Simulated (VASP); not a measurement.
Set up this calculation in VASP 6.6.1, as the native input.

| Property | Result |
| --- | --- |
| Task | single point |
| Functional | PBE |
| Potentials or basis | VASP PAW PBE potentials, release 64 (Pd, Li_sv) |
| Cutoff | 520 eV |
| k mesh | 11 × 11 × 1 |
| Occupations | fermi-dirac, width 0.05 eV |
| Spin | no spin polarisation |
| Dipole correction | yes |
| Further INCAR settings | ALGO = Normal; EDIFF = 1e-07; NBANDS = 28 |

The structure of LiPd lies in POSCAR:

```
LiPd
1.0
    2.7669990074      0.0000000000      0.0000000000
   -1.3834995037      2.3962914327      0.0000000000
    0.0000000000      0.0000000000     25.3725000000
Pd Li
3 3
Direct
    0.0000000000      0.0000000000      0.2955956252
    0.0000000000      0.0000000000      0.4591191250
    0.0000000000      0.0000000000      0.6226426249
    0.6666666667      0.3333333334      0.3773573751
    0.6666666667      0.3333333334      0.5408808750
    0.6666666667      0.3333333334      0.7044043748
```

The cell isn't the ideal one: the (0 0 1) slab of LiPd, cut from the database cell, not relaxed.

The input as run:

INCAR

```
ALGO = Normal
DIPOL = 0.5 0.5 0.500
EDIFF = 1E-7
ENCUT = 520
GGA = PE
IDIPOL = 3
ISIF = 2
ISMEAR = -1
LASPH = True
LCHARG = False
LDIPOL = True
LREAL = False
LWAVE = False
NBANDS = 28
NELM = 60
PREC = Accurate
SIGMA = 0.05
```

KPOINTS

```
k-points
0
Gamma
  11 11 1
```

Potentials or basis: VASP PAW PBE potentials, release 64 (Pd, Li_sv).

Launch:

```console
$ cat potpaw_PBE.64/Pd/POTCAR potpaw_PBE.64/Li_sv/POTCAR > POTCAR
$ mpirun -np 1 vasp_std > vasp.out
```

Results of the run:

```
Largest force          : 0.332 eV/Å
Band gap on the k mesh : none (metal or under the smearing width)
```

It took 2.9 min on 1 thread of Intel(R) Xeon(R) Platinum 8375C CPU @ 2.90GHz (Ice Lake) (shared host), peak memory 0.34 GiB.
